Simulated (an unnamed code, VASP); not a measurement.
# Cross-check of TiS2 between VASP and the unnamed code

Aim: how closely do two programs agree when they are given the same cell, functional and k mesh? The cell is taken from a series of runs on this material, whose earlier steps may have relaxed, scaled, displaced or heated it; both programs get it as it stands.

Calculated with the unnamed code; plane waves, with VASP 6.6.1 beside it; PBEsol with D3(BJ).

### Step 1. The starting structure

Symmetry: P-3m1, No. 164, trigonal system. The conventional cell has a = 3.219 Å, b = 3.219 Å, c = 5.159 Å, α = 90.00°, β = 90.00°, γ = 120.00°. S has 3 Ti at 2.36 Å nearest. Ti has 6 S at 2.36 Å nearest. Farther neighbours and most contacts between anions are not listed.

### Step 2. The unnamed code: zone-centre phonons, PBEsol with D3(BJ)

The unnamed code runs on its PAW soft_1 files.

Second derivatives magnify differences that forces hide, and they need a tight electronic threshold.

The input, input.yaml:

```yaml
crystal:
  lattice:
    - [3.2189773615, 0.0, 0.0]
    - [-1.6094886808, 2.7877161693, 0.0]
    - [0.0, 0.0, 5.158965776]
  atoms:
    - { symbol: S, position: [0.3333333333, 0.6666666667, 0.2809689619] }
    - { symbol: S, position: [0.6666666667, 0.3333333333, 0.7190310381] }
    - { symbol: Ti, position: [0.0, 0.0, 0.0] }
kpoints:
  mp_grid: { grid: [15, 15, 8] }
hamiltonian:
  xc: pbesol
  dispersion: d3bj
  pseudopotentials: { kind: paw, paw: { folder: soft_1 }, xc_functional: pbe }
scf:
  occupations: { method: methfessel_paxton, width: 0.2 }
output:
  eigenvalues: true
phonons:
  method: dfpt
```

On the command line:

```sh
$ dft run input.yaml --threads 4 --pin off --max-ram 10240MiB --backend cpu --events-out ev --progress --plain --runs-dir out
```

Numbers of over 12 decimals in the logs are rounded to 6 here.

What it wrote:

```text
Engine: dft, aarch64-unknown-linux-gnu
Pseudopotentials: kind: paw
Pseudopotential: S, paw, valence charge 6, recommended cutoff 420 eV (normal), soft_1/S.paw
Pseudopotential: Ti, paw, valence charge 12, recommended cutoff 420 eV (normal), soft_1/Ti.paw
Functional definition: PBEsol
  exchange = pbesol_x
  correlation = pbesol_c
Crystal: 3 atoms, lattice volume = 46.294 Å³
Basis set: ecut = 420 eV, 941 PW (Γ), exchange–correlation on 48×48×72 points (8 copies of the dense FFT grid, shifted against one another)
Bands: 16, of which v1, the nominal top of the filled ones, is band 12 counted from 1 (11 counted from 0)
Symmetry: 12 space group operations
k-points: 488 of 1800 (irreducible under 2 space group operations, time reversal used)
Non-local potential: S, projectors of the file, l = 0: 2, l = 1: 2, l = 2: 1
Non-local potential: Ti, projectors of the file, l = 0: 3, l = 1: 2, l = 2: 3, l = 3: 1
PAW form: soft (Blöchl's): semilocal exchange-correlation on the pseudo side does not see the compensation charge
PAW frozen core: S, regenerated for the run's functional, and the local potential with it (the file was generated under x = pbe(κ = 0.804, μ = 0.219515), c = pbe(β = 0.066725))
PAW frozen core: Ti, regenerated for the run's functional, and the local potential with it (the file was generated under x = pbe(κ = 0.804, μ = 0.219515), c = pbe(β = 0.066725))
PAW one-centre angular grid: S, 110 points (default); XC on 64 Gauss nodes
PAW one-centre angular grid: Ti, 590 points (default); XC on 64 Gauss nodes
Initial density: superposition of atomic densities (chi_scale 0.1, normalization cell, long waves kept (reshape's long-wave potential 0.03 eV rms))
Initial wavefunctions: pseudopotential atomic-orbital guess
Functional: x = pbesol(κ = 0.804, μ = 0.123457), c = pbesol(β = 0.046)
SCF iter   1: F=—  HF=-4251.547824 eV  |F-HF|=—  |Δ(HF+E_count)|=         —  Δρ=1.27e-1  dr2=2.26e1  ethr=3.10e-3  ⟨swp⟩=5.3  Hψ=41705  notcnv=0
preconditioner: auto → Kerker (q_TF=auto, 2.445 Å⁻¹)  [metal: Δε(μ)=0.010 eV  Ē_g=7.018 eV  σ=0.200 eV  W_gap=0.04  n_scr=10 (ndim 8)  ℏωp=21.8 eV  f_vac=0.000  D(μ)=1.18/eV (n_scr^D=2)]
SCF iter   2: F=—  HF=-4249.793283 eV  |F-HF|=—  |Δ(HF+E_count)|=    1.75e0  S|Δr|=    0.00e0  Δρ=6.63e-2  dr2=7.42e0  ethr=3.10e-3  ⟨swp⟩=2.9  Hψ=14882  notcnv=0
SCF iter   3: F=—  HF=-4248.812976 eV  |F-HF|=—  |Δ(HF+E_count)|=   9.80e-1  S|Δr|=    0.00e0  Δρ=1.34e-2  dr2=2.27e-1  ethr=3.10e-3  ⟨swp⟩=3.6  Hψ=14529  notcnv=0  defer=9
SCF iter   4: F=—  HF=-4248.777406 eV  |F-HF|=—  |Δ(HF+E_count)|=   3.56e-2  S|Δr|=    0.00e0  Δρ=3.88e-3  dr2=7.71e-3  ethr=9.45e-4  ⟨swp⟩=1.9  Hψ=12025  notcnv=0
SCF iter   5: F=—  HF=-4248.776072 eV  |F-HF|=—  |Δ(HF+E_count)|=   1.33e-3  S|Δr|=    0.00e0  Δρ=1.53e-3  dr2=1.39e-3  ethr=3.21e-5  ⟨swp⟩=2.2  Hψ=11279  notcnv=0
SCF iter   6: F=—  HF=-4248.776061 eV  |F-HF|=—  |Δ(HF+E_count)|=   1.14e-5  S|Δr|=    0.00e0  Δρ=4.30e-4  dr2=1.17e-4  ethr=5.78e-6  ⟨swp⟩=2.5  Hψ=11548  notcnv=0
SCF iter   7: F=—  HF=-4248.776055 eV  |F-HF|=—  |Δ(HF+E_count)|=   5.72e-6  S|Δr|=    0.00e0  Δρ=6.92e-5  dr2=3.11e-6  ethr=4.87e-7  ⟨swp⟩=2.8  Hψ=13795  notcnv=0
SCF iter   8: F=—  HF=-4248.776056 eV  |F-HF|=—  |Δ(HF+E_count)|=   9.08e-7  S|Δr|=    0.00e0  Δρ=1.17e-5  dr2=6.87e-8  ethr=1.30e-8  ⟨swp⟩=2.3  Hψ=11059  notcnv=0
SCF iter   9: F=—  HF=-4248.776056 eV  |F-HF|=—  |Δ(HF+E_count)|=   6.78e-7  S|Δr|=    0.00e0  Δρ=4.40e-6  dr2=1.02e-8  ethr=2.86e-10  ⟨swp⟩=2.6  Hψ=12920  notcnv=0
SCF iter  10: F=—  HF=-4248.776056 eV  |F-HF|=—  |Δ(HF+E_count)|=  6.38e-10  S|Δr|=    0.00e0  Δρ=4.33e-7  dr2=9.00e-11  ethr=4.25e-11  ⟨swp⟩=2.6  Hψ=12629  notcnv=0
SCF iter  11: F=-4248.776056 eV  HF=-4248.776056 eV  |F-HF|=0.00e0  |Δ(HF+E_count)|=  3.82e-11  S|Δr|=    0.00e0  Δρ=8.27e-8  dr2=2.24e-12  ethr=1.00e-12  ⟨swp⟩=8.1  Hψ=45051  notcnv=0
the search or the solves at the SCF's close seem to have found levels that the self-consistency loop had missed (the run counts 1). By its estimate they hold under 1e-12 electrons; where the run keeps them, the occupations were computed again with them
SCF 1 converged in 11 iterations: F = -4248.776056 eV  dr2 = 2.24e-12
  greatest PAW one-centre occupation: 0.998 electrons in one spin orbital (limit 2), on the Ti atom at site 2 (counted from 0), in its partial waves of l = 0
DFPT response loops at Γ: preconditioner auto → Kerker (q_TF=auto, 2.445 Å⁻¹) (partly filled bands, converged f_vac=0.000); β = 1.00, the filter's whole step (`scf.mixing.beta` (0.50) is not read by the response loops under this deck's `scf.mixing.preconditioner`; to damp them name `kerker` or `kerker_dos`, under which they read `scf.mixing.beta`, and type it under 1.00, their step now; both keys bind the ground state too); Broyden in place of MSR1
SCF converged after 11 iterations
Stability not checked: this state was not tested for a lower state beside it, because cold or Methfessel-Paxton smearing, or corrected tetrahedra, fill the levels in a way that the test cannot read (fill_not_monotonic; see scf.lower_state_search)
Free energy (F): -4248.776056 eV
Harris-Foulkes:  -4248.776056 eV  (|F-HF|=0.00e0)
Internal energy: -4248.775211 eV  (E = F + TS)
E sigma→0 (E₀):  -4248.775845 eV
Entropy (-TS):   -0.000846 eV (-0.282 meV/atom)
Fermi energy:    10.913823 eV
--- Per-component energies (eV) ---
  E_band       = -141.198566
  E_kinetic    = 497.170117
  E_local      = -1328.440401  (includes V_loc(G=0)·N_el)
  E_nonlocal   = 131.132576
  E_hartree    = 532.710969
  E_xc         = -294.421957
  E_vxc        = -314.370306  (∫ρ·V_xc dr)
  E_paw        = -2201.450235  (= ΣΔE_a)
  E_vpaw       = -192.112423  (= ΣTr[D̂ρ^β])
  E_aug_tail   = -0.000078  (compensation charges beyond the density's cutoff)
  E_ewald      = -1584.493428
  E_disp       = -1.246058  (pairwise vdW)
  E_core_change = 0.263283  (= ΣΔE_core)
  E_smearing   = -0.000846  (= −TS)
  E_closure    = 0.000000  (closes the sum)
  Σ components = -4248.776056   (vs F -4248.776056, Δ=0.00e0)
--- Band table (eV; the first three rows and the last of 488) ---
  k-point 0: bands = [... 8 lower, 8.1977, 11.4557, 11.4557, 11.6802, 11.6802, 11.6949, 11.7789, 14.3942]
  k-point 1: bands = [... 8 lower, 8.2190, 10.8644, 11.3476, 11.3476, 11.6760, 11.6760, 12.3310, 14.5413]
  k-point 2: bands = [... 8 lower, 8.2730, 9.7825, 11.1215, 11.1215, 11.6512, 11.6512, 12.6644, 14.8870]
  k-point 487: bands = [... 8 lower, 6.9773, 7.5946, 8.1345, 8.9956, 12.1382, 12.9348, 13.3892, 14.4154]
--- Phonons (Γ-DFPT): 4 representative perturbations + reference, on 488 of 1800 k-points (Σ response iterations 12) ---
  k mesh reduced under 2 symmetry operations, with k and −k counted as one. Each operation leaves every solved perturbation unchanged. A smaller set is not used because it would not reduce the number of displacements times k-points to solve
  ASR residual: 1.852e-5 → 0.000e0 eV/Å²; symmetrization residual: 8.066e-6 eV/Å²
  pairwise dispersion correction: d3bj (s6 = 1.0, s8 = 2.9491, a1 = 0.4466, a2_bohr = 6.1742), with the weights of each atom's references fixed at the reference crystal's, and the forces and stress that the weights' published response gives there kept as a pressure on the atom's counted neighbours (hamiltonian.dispersion)
  ASR residual per site (eV/Å²): 7.70e-6 7.70e-6 1.85e-5
  Γ frequencies (cm⁻¹): 0.00 0.00 0.00 238.80 238.80 260.21 260.21 381.09 439.58
  non-analytic LO–TO correction: not included (Born effective charges unavailable; polar crystals: no LO–TO splitting at Γ)
```

Elapsed: 40 s, on 4 threads of Arm Neoverse V1, shared host; peak memory 1.3 GiB.

Reading the cycles: dr2 is the Hartree energy of the density residual (eV), the measure of convergence; HF is the Harris–Foulkes estimate of the energy, which meets the free energy F at convergence.

[end of part 1 of 2]

[Lines on the potential files, build, host, timing and source positions are cut from VASP's logs without a mark.]

[Logs are printed without paths, hosts, clocks, repeated set-up lines and the standing remarks that a program may print on its own settings, such as how far it seeks lower states.]

[Hosts, paths, dates, database ids (printed as entryN), source tags and the programs' standing remarks are cut or masked in the printed files.]

[VASP runs that did not converge can be left out without a line of their own.]
